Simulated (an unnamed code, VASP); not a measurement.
# ZrSe2: VASP beside the unnamed code

Aim: how closely do two programs agree when they are given the same cell, functional and k mesh? The cell comes out of the VASP series on this material, whose earlier steps may have relaxed, scaled or displaced it; both programs get it as it stands.

Main program and level: unnamed code; plane waves, with VASP 6.6.1 beside it; relaxation of cell and atoms at PBEsol.

## 1. The starting structure

Symmetry: P-3m1, No. 164, trigonal system. Conventional cell: a = 3.732 Å, b = 3.732 Å, c = 6.140 Å, α = 90.00°, β = 90.00°, γ = 120.00°. Nearest to Zr lie 6 Se at 2.68 Å. Nearest to Se lie 3 Zr at 2.68 Å. Farther neighbours and most contacts between anions are not listed.

As a file:

```cif
data_structure
_symmetry_space_group_name_H-M 'P 1'
_symmetry_Int_Tables_number 1
_cell_length_a 3.7318
_cell_length_b 3.7318
_cell_length_c 6.1396
_cell_angle_alpha 90.000
_cell_angle_beta 90.000
_cell_angle_gamma 120.000
_cell_volume 74.05
loop_
_atom_site_label
_atom_site_type_symbol
_atom_site_fract_x
_atom_site_fract_y
_atom_site_fract_z
_atom_site_occupancy
Zr1 Zr 0.00000 0.00000 0.00000 1
Se2 Se 0.33333 0.66667 0.25881 1
Se3 Se 0.66667 0.33333 0.74119 1
```

## 2. VASP: relaxation of cell and atoms, PBEsol

The relaxed volume is the usual yardstick between codes: its relative difference is about their pressure difference at one cell divided by the bulk modulus.

Lines of VASP's logs that name or quote its potential files are left out.

Input file INCAR:

```
SYSTEM = ZrSe2
PREC = Accurate
ENCUT = 450
EDIFF = 1E-07
NELM = 100
ISMEAR = 0
SIGMA = 0.03
LREAL = .FALSE.
ALGO = Normal
GGA = PS
NBANDS = 18
LASPH = .TRUE.
LORBIT = 11
LWAVE = .FALSE.
LCHARG = .FALSE.
KPAR = 4
IBRION = 2
NSW = 50
ISIF = 3
EDIFFG = -0.002
```

Input file POSCAR:

```
ZrSe2
1.0
    3.7318372172      0.0000000000      0.0000000000
   -1.8659186086      3.2318658329      0.0000000000
    0.0000000000      0.0000000000      6.1396454107
Zr Se
1 2
Direct
    0.0000000000      0.0000000000      0.0000000000
    0.3333333333      0.6666666667      0.2588077701
    0.6666666667      0.3333333333      0.7411922299
```

Input file KPOINTS:

```
Automatic mesh
0
Gamma
10 10 6
0 0 0
```

Potentials, in the order of the species: Zr_sv and Se (PBE family, release 64).

Started as:

```console
$ mpirun -np 4 vasp_std
```

Numbers of over 12 decimals in the logs are rounded to 6 here.

Output:

```text
[banner, memory and clock lines left out]
running    4 mpi-ranks, on    1 nodes
 distrk:  each k-point on    1 cores,    4 groups
 distr:  one band on    1 cores,    1 groups

 POSCAR found type information on POSCAR ZrSe
 POSCAR found :  2 types and       3 ions
|                                                                             |
|               ----> ADVICE to this user running VASP <----                  |
|                                                                             |
|     You enforced a specific xc type in the INCAR file but a different       |
|     [... a line on the potential file left out ...]
|     I HOPE YOU KNOW WHAT YOU ARE DOING!                                     |
|                                                                             |

 LDA part: xc-table for (Slater+PW92), standard interpolation
 POSCAR, INCAR and KPOINTS ok, starting setup
 FFT: planning ... GRIDC
 FFT: planning ... GRID_SOFT
 FFT: planning ... GRID
 WAVECAR not read
 entering main loop
       N       E                     dE             d eps       ncg     rms          rms(c)
DAV:   1     0.149274371768E+03    0.14927E+03   -0.10838E+04  2592   0.109E+03
DAV:   2    -0.137113339588E+02   -0.16299E+03   -0.15980E+03  3362   0.264E+02
DAV:   3    -0.221101558445E+02   -0.83988E+01   -0.83534E+01  4208   0.545E+01
DAV:   4    -0.223389401309E+02   -0.22878E+00   -0.22854E+00  3684   0.762E+00
DAV:   5    -0.223435142172E+02   -0.45741E-02   -0.45727E-02  3876   0.871E-01    0.140E+01
DAV:   6    -0.209044800803E+02    0.14390E+01   -0.51800E+00  2976   0.124E+01    0.574E+00
DAV:   7    -0.208225032966E+02    0.81977E-01   -0.45074E-01  3008   0.371E+00    0.273E+00
DAV:   8    -0.208145440097E+02    0.79593E-02   -0.92802E-02  3468   0.178E+00    0.490E-01
DAV:   9    -0.208143678276E+02    0.17618E-03   -0.10561E-02  2958   0.756E-01    0.232E-01
DAV:  10    -0.208145000962E+02   -0.13227E-03   -0.92250E-04  3948   0.229E-01    0.107E-01
DAV:  11    -0.208144682992E+02    0.31797E-04   -0.43355E-05  3086   0.451E-02    0.238E-02
DAV:  12    -0.208144719224E+02   -0.36232E-05   -0.14530E-05  3402   0.246E-02    0.716E-03
DAV:  13    -0.208144720083E+02   -0.85854E-07   -0.61849E-07  3296   0.539E-03
   1 F= -.20814472E+02 E0= -.20814464E+02  d E =-.208145E+02
 curvature:   0.00 expect dE= 0.000E+00 dE for cont linesearch  0.000E+00
 trial: gam= 0.00000 g(F)=  0.608E-07 g(S)=  0.987E-06 ort = 0.000E+00 (trialstep = 0.100E+01)
 search vector abs. value=  0.105E-05
 reached required accuracy - stopping structural energy minimisation
```

OUTCAR, selected parts (step 2):

```text
ion  position               nearest neighbor table
   1  0.000  0.000  0.000-   2 2.68   3 2.68   3 2.68   2 2.68   3 2.68   2 2.68
   2  0.333  0.667  0.259-   1 2.68   1 2.68   1 2.68
   3  0.667  0.333  0.741-   1 2.68   1 2.68   1 2.68

  LATTYP: Found a hexagonal cell.
 ALAT       =     3.7318372172
 C/A-ratio  =     1.6452071871

 Subroutine GETGRP returns: Found 12 space group operations
 (whereof 12 operations were pure point group operations)

The static configuration has the point symmetry D_3d.

 Found     72 irreducible k-points:

   k-points           NKPTS =     72   k-points in BZ     NKDIM =     72   number of bands    NBANDS=     18

   dimension x,y,z NGX =    28 NGY =   28 NGZ =   42
   dimension x,y,z NGXF=    56 NGYF=   56 NGZF=   84

   ENCUT  =  450.0 eV  33.07 Ry    5.75 a.u.   6.45  6.45 10.62*2*pi/ulx,y,z

   NELECT =      24.0000    total number of electrons

 k-points in reciprocal lattice and weights: Automatic mesh
   0.00000000  0.00000000  0.00000000       0.002
   0.10000000  0.00000000  0.00000000       0.010
   0.20000000  0.00000000  0.00000000       0.010
   0.30000000 -0.00000000  0.00000000       0.010
   0.40000000  0.00000000  0.00000000       0.010
   0.50000000 -0.00000000  0.00000000       0.005
   0.10000000  0.10000000  0.00000000       0.010
   0.20000000  0.10000000  0.00000000       0.020
   0.30000000  0.10000000  0.00000000       0.020
[...]
0.40000000  0.20000000  0.50000000       0.010
   0.30000000  0.30000000  0.50000000       0.010

 average (electrostatic) potential at core
       1 -79.4529       2 -52.9488       3 -52.9488

 E-fermi :   4.6773

 k-point     1 :       0.0000    0.0000    0.0000
  band No.  band energies     occupation
    ...
      8       1.9600      2.00000
      9       1.9600      2.00000
     10       4.6100      1.99850
     11       4.6352      1.95312
     12       4.6352      1.95312
     13       5.6476      0.00000
     14       5.6476      0.00000
     15       5.9456      0.00000
     16       8.8253      0.00000
     17       8.8253      0.00000
    ...

 k-point     2 :       0.1000    0.0000    0.0000
  band No.  band energies     occupation
    ...
      8       1.7917      2.00000
      9       2.0123      2.00000
     10       3.7651      2.00000
     11       4.2432      2.00000
     12       4.5726      2.00000
     13       5.6813      0.00000
     14       6.0404      0.00000
     15       6.1592      0.00000
     16       8.4976      0.00000
     17       8.8163      0.00000
    ...

 k-point     3 :       0.2000    0.0000    0.0000
  band No.  band energies     occupation
    ...
      8       1.4821      2.00000
      9       2.1253      2.00000
     10       2.3862      2.00000
     11       3.7065      2.00000
     12       4.1811      2.00000
     13       5.4554      0.00000
     14       6.5487      0.00000
     15       6.5665      0.00000
     16       8.6593      0.00000
     17       8.9373      0.00000
    ...

  Total       -0.0040867     -0.0040867     -0.0052906      0.0000000     -0.0000000      0.0000000
  in kB       -0.0884234     -0.0884234     -0.1144703      0.0000000     -0.0000000      0.0000000
  external PRESSURE =      -0.0971057 kB  Pullay stress =       0.0000000 kB

  energy-cutoff  :      450.00
  volume of cell :       74.05
      direct lattice vectors                 reciprocal lattice vectors
     3.731837217  0.000000000  0.000000000     0.267964528  0.154709393  0.000000000
    -1.865918609  3.231865833  0.000000000     0.000000000  0.309418785  0.000000000
     0.000000000  0.000000000  6.139645411     0.000000000  0.000000000  0.162875856

 POSITION                                       TOTAL-FORCE (eV/Angst)
 -----------------------------------------------------------------------------------
      0.00000      0.00000      0.00000         0.000000      0.000000      0.000000
     -0.00000      2.15458      1.58899        -0.000000      0.000000     -0.000794
      1.86592      1.07729      4.55066         0.000000      0.000000      0.000794
 -----------------------------------------------------------------------------------
    total drift:                               -0.000000      0.000000      0.000000

  FREE ENERGIE OF THE ION-ELECTRON SYSTEM (eV)
  ---------------------------------------------------
  free  energy   TOTEN  =       -20.8144720083 eV

  energy  without entropy=      -20.8144555536  energy(sigma->0) =      -20.81446378

 reached required accuracy - stopping structural energy minimisation

 total charge
# of ion       s       p       d       tot
------------------------------------------
    1        2.173   6.008   1.496   9.676
    2        1.465   2.388   0.031   3.883
    3        1.465   2.388   0.031   3.883
--------------------------------------------------
tot          5.103  10.783   1.557  17.443

[... 3 further parts left out ...]
```

## 3. The unnamed code: relaxation of cell and atoms, PBEsol

The unnamed code runs on its default PAW (the set named soft_2) files.

The same cell, functional, mesh and smearing now go to the unnamed code, which takes its cutoff from its data sets.

Input file input.yaml:

```yaml
crystal:
  lattice:
    - [3.7318372172, 0.0, 0.0]
    - [-1.8659186086, 3.2318658329, 0.0]
    - [0.0, 0.0, 6.1396454107]
  atoms:
    - { symbol: Zr, position: [0.0, 0.0, 0.0] }
    - { symbol: Se, position: [0.3333333333, 0.6666666667, 0.2588077701] }
    - { symbol: Se, position: [0.6666666667, 0.3333333333, 0.7411922299] }
hamiltonian:
  xc: pbesol
  pseudopotentials: { kind: paw }
kpoints:
  mp_grid: { grid: [10, 10, 6] }
scf:
  occupations: { method: gaussian, width: 0.03 }
relax:
  f_tol: 0.01
  max_steps: 60
  cell: { stress_tol: 0.05 }
output:
  forces: true
  stress: true
```

Started as:

```console
$ dft run input.yaml --threads 4 --pin off --max-ram 9216MiB --backend cpu --events-out ev --progress --plain --runs-dir out
```

Output:

```text
Engine: dft, aarch64-unknown-linux-gnu
Pseudopotentials: kind: paw
Pseudopotential: Zr, paw, valence charge 12, recommended cutoff 420 eV (normal), Zr.paw
Pseudopotential: Se, paw, valence charge 16, recommended cutoff 420 eV (normal), Se.paw
Functional definition: PBEsol
  exchange = pbesol_x
  correlation = pbesol_c
Crystal: 3 atoms, lattice volume = 74.049 Å³
Basis set: ecut = 420 eV, 1449 PW (Γ), exchange–correlation on 50×50×90 points (8 copies of the dense FFT grid, shifted against one another)
Bands: 27, of which v1, the nominal top of the filled ones, is band 22 counted from 1 (21 counted from 0)
Symmetry: 12 space group operations
Space group: P-3m1 (ITA 164), of the structure as read, at distance tolerance 4.2e-5 Å
k-points: 72 of 600
Non-local potential: Zr, projectors of the file, l = 0: 3, l = 1: 2, l = 2: 2, l = 3: 2
Non-local potential: Se, projectors of the file, l = 0: 2, l = 1: 2, l = 2: 3, l = 3: 1
PAW form: soft (Blöchl's): semilocal exchange-correlation on the pseudo side does not see the compensation charge
PAW frozen core: Zr, regenerated for the run's functional, and the local potential with it (the file was generated under x = pbe(κ = 0.804, μ = 0.219515), c = pbe(β = 0.066725))
PAW frozen core: Se, regenerated for the run's functional, and the local potential with it (the file was generated under x = pbe(κ = 0.804, μ = 0.219515), c = pbe(β = 0.066725))
PAW one-centre angular grid: Zr, 590 points (default); XC on 64 Gauss nodes
PAW one-centre angular grid: Se, 590 points (default); XC on 64 Gauss nodes
Initial density: superposition of atomic densities (neutral atoms: chi_scale 0, normalization atom), corrected by the library's trained network
Initial wavefunctions: pseudopotential atomic-orbital guess
Functional: x = pbesol(κ = 0.804, μ = 0.123457), c = pbesol(β = 0.046)
SCF iter   1: F=—  HF=-14981.084829 eV  |F-HF|=—  |Δ(HF+E_count)|=         —  Δρ=2.33e-3  dr2=4.59e-3  ethr=1.77e-3  ⟨swp⟩=6.0  Hψ=7812  notcnv=0
preconditioner: auto → Resta (q_TF=auto, 2.502 Å⁻¹)  ε∞=5.7  [insulator: Δε(μ)=0.074 eV  Ē_g=7.989 eV  σ=0.030 eV  W_gap=0.92  n_scr=22 (ndim 8)  ℏωp=17.3 eV  f_vac=0.041  D(μ)=0.07/eV (n_scr^D=0)  ε∞_Penn≈5.7]
SCF iter   2: F=—  HF=-14981.083673 eV  |F-HF|=—  |Δ(HF+E_count)|=   1.16e-3  Δρ=1.26e-3  dr2=1.04e-3  ethr=1.04e-5  ⟨swp⟩=2.1  Hψ=4174  notcnv=0  defer=52
SCF iter   3: F=—  HF=-14981.083719 eV  |F-HF|=—  |Δ(HF+E_count)|=   4.56e-5  Δρ=5.95e-4  dr2=2.86e-4  ethr=2.35e-6  ⟨swp⟩=2.0  Hψ=2183  notcnv=0  defer=52
SCF iter   4: F=—  HF=-14981.083768 eV  |F-HF|=—  |Δ(HF+E_count)|=   4.90e-5  Δρ=1.12e-4  dr2=1.79e-5  ethr=6.49e-7  ⟨swp⟩=2.0  Hψ=2450  notcnv=0  defer=52
SCF iter   5: F=—  HF=-14981.083772 eV  |F-HF|=—  |Δ(HF+E_count)|=   3.72e-6  Δρ=4.01e-5  dr2=1.22e-6  ethr=4.06e-8  ⟨swp⟩=2.0  Hψ=2451  notcnv=0  defer=52
SCF iter   6: F=—  HF=-14981.083774 eV  |F-HF|=—  |Δ(HF+E_count)|=   1.69e-6  Δρ=1.39e-5  dr2=1.83e-7  ethr=2.76e-9  ⟨swp⟩=2.0  Hψ=3408  notcnv=0  defer=52
SCF iter   7: F=-14981.083774 eV  HF=-14981.083774 eV  |F-HF|=5.04e-9  |Δ(HF+E_count)|=   2.96e-7  Δρ=2.60e-6  dr2=9.10e-9  ethr=2.27e-10  ⟨swp⟩=4.1  Hψ=6649  notcnv=0
SCF 1 converged in 7 iterations: F = -14981.083774 eV  dr2 = 9.10e-9
  greatest PAW one-centre occupation: 1.000 electrons in one spin orbital (limit 2), on the Se atom at site 2 (counted from 0), in its partial waves of l = 2
relax step   1: F+E_penalty+E_count = -14981.08377382 eV  Δ(F+E_penalty+E_count) = +0.000e0 eV  max|allowed force component| = 2.888e-2 eV/Å  Δτ_max = 0.0000 Å  P = -0.179 GPa  Ω = 74.049 Å³  (7 SCF iters, dr2 threshold 1.00e-7 eV, accepted)
[...]
relax step   2: F+E_penalty+E_count = -14981.08350199 eV  Δ(F+E_penalty+E_count) = +2.718e-4 eV  max|allowed force component| = 6.292e-2 eV/Å  Δτ_max = 0.0077 Å  P = +0.298 GPa  Ω = 73.953 Å³  energy of the carried Pulay correction = +1.149e-5 eV  (5 SCF iters, dr2 threshold 9.31e-8 eV, rejected (line search))
[...]
relax step   3: F+E_penalty+E_count = -14981.08388180 eV  Δ(F+E_penalty+E_count) = -1.080e-4 eV  max|allowed force component| = 7.180e-4 eV/Å  Δτ_max = 0.0013 Å  P = +0.008 GPa  Ω = 73.940 Å³  energy of the carried Pulay correction = +1.303e-5 eV  (8 SCF iters, accepted)
[...]
relax step   4: F+E_penalty+E_count = -14981.08386837 eV  Δ(F+E_penalty+E_count) = +1.344e-5 eV  max|allowed force component| = 7.122e-4 eV/Å  Δτ_max = 0.0000 Å  P = +0.008 GPa  Ω = 73.940 Å³  stress off target by 1.44e-2 GPa  SCF on the basis re-selected at this cell (its energy is not comparable with the rows above)  (3 SCF iters)
basis re-selected at this cell: Δ(F+E_penalty+E_count) = +1.344e-5 eV, ΔP = +0.000 GPa vs the last step (what re-selecting the basis moved, of the pressure what is left beyond the Pulay correction that the steps carried, after the strain that the cell walked since its last selection, with what the two solves' SCF thresholds leave and, on support functions, any second-order correction that the steps lacked; it is no m [...]
SCF converged after 3 iterations
Free energy (F): -14981.083868 eV
Harris-Foulkes:  -14981.083868 eV  (|F-HF|=2.73e-11)
Internal energy: -14981.083854 eV  (E = F + TS)
E sigma→0 (E₀):  -14981.083861 eV
Entropy (-TS):   -0.000015 eV (-0.005 meV/atom)
Fermi energy:    9.355001 eV
--- Per-component energies (eV) ---
  E_band       = -876.240289
  E_kinetic    = 571.022324
  E_local      = -5704.246721  (includes V_loc(G=0)·N_el)
  E_nonlocal   = -1106.090787
  E_hartree    = 2697.576399
  E_xc         = -368.319458
  E_vxc        = -388.039139  (∫ρ·V_xc dr)
  E_paw        = -6634.570700  (= ΣΔE_a)
  E_vpaw       = 355.962322  (= ΣTr[D̂ρ^β])
  E_aug_tail   = -0.001161  (compensation charges beyond the density's cutoff)
  E_ewald      = -4438.636371
  E_core_change = 2.182621  (= ΣΔE_core)
  E_smearing   = -0.000015  (= −TS)
  E_closure    = -0.000000  (closes the sum)
  Σ components = -14981.083868   (vs F -14981.083868, Δ=0.00e0)
--- Forces (eV/Å), atoms counted from 1 ---
  atom   1  Zr     0.00000000     0.00000000     0.00000000
  atom   2  Se     0.00000000     0.00000000    -0.00071224
  atom   3  Se    -0.00000000     0.00000000     0.00071224
  max |Σ_I F_I| component: 6.57e-32 eV/Å
--- Stress (GPa, compression-positive) ---
        0.014385       0.000000       0.000000
       -0.000000       0.014385       0.000000
        0.000000       0.000000      -0.003849
  P = ⅓ Tr σ = 0.0083 GPa (0.083 kbar)
--- Relaxed structure (3 steps of the walk, 2 accepted, 1 SCFs on fresh bases) ---
  F+E_penalty+E_count = -14981.08386837 eV   max|allowed force component| = 7.122e-4 eV/Å   (the final SCF, on the basis selected at the relaxed cell)
  cell:  # Å, volume = 73.9403 Å³
    - [3.729482, 0.0, 0.0]
    - [-1.864741, 3.229826, 0.0]
    - [0.0, 0.0, 6.138375]
  atoms:
    - { symbol: Zr, position: [0.0, 0.0, 0.0] }
    - { symbol: Se, position: [0.333333, 0.666667, 0.258591] }
    - { symbol: Se, position: [0.666667, 0.333333, 0.741409] }
```

Elapsed: 7.1 s, on 4 threads of Arm Neoverse V1, shared host; peak memory 0.47 GiB; 27 s of CPU time.

## 4. Side by side

Known differences besides the PAW data sets themselves: both relaxations stop at a tolerance, which leaves soft axes loose, and VASP keeps its plane-wave basis; the data sets hold 44 valence electrons in the unnamed code (default PAW (the set named soft_2) files) and 24 in VASP; the cutoff is 420 eV in the unnamed code and 450 eV in VASP; the unnamed code makes its cores anew for this functional, VASP keeps those of its PBE data sets; the unnamed code adds a Pulay correction to the stress that steers its cell, VASP none. Total energies have different zeros and are not compared.

Both answers:

```tsv
quantity	unnamed code	VASP	difference
volume (Å³)	73.94	74.05	-0.15 %
edge a after relaxation, in the typed setting (Å)	3.729	3.732	-0.06 %
edge c after relaxation, in the typed setting (Å)	6.138	6.140	-0.02 %
```

The walks stopped with 0.01 GPa left in the unnamed code and -0.01 GPa in VASP; each walk ends within a tolerance, so the volume difference is uncertain by about these residues over the bulk modulus, most in soft cells.

## 5. Outcome

| Item | Value |
| --- | --- |
| difference in volume (relaxation of cell and atoms, PBEsol) | -0.15 % |

What this shows: The difference in volume is -0.15 % (relaxation of cell and atoms, PBEsol), within the 1.2 % picked in this series as the mark of a large difference, as far as the stopping tolerances let one tell. How closely two codes agree says nothing of how well the functional describes the real material.

[Lines on the potential files, build, host, timing and source positions are cut from VASP's logs without a mark.]

[Logs are printed without paths, hosts, clocks, repeated set-up lines and the standing remarks that a program may print on its own settings, such as how far it seeks lower states.]

[Hosts, paths, dates, database ids (printed as entryN), source tags and the programs' standing remarks are cut or masked in the printed files.]
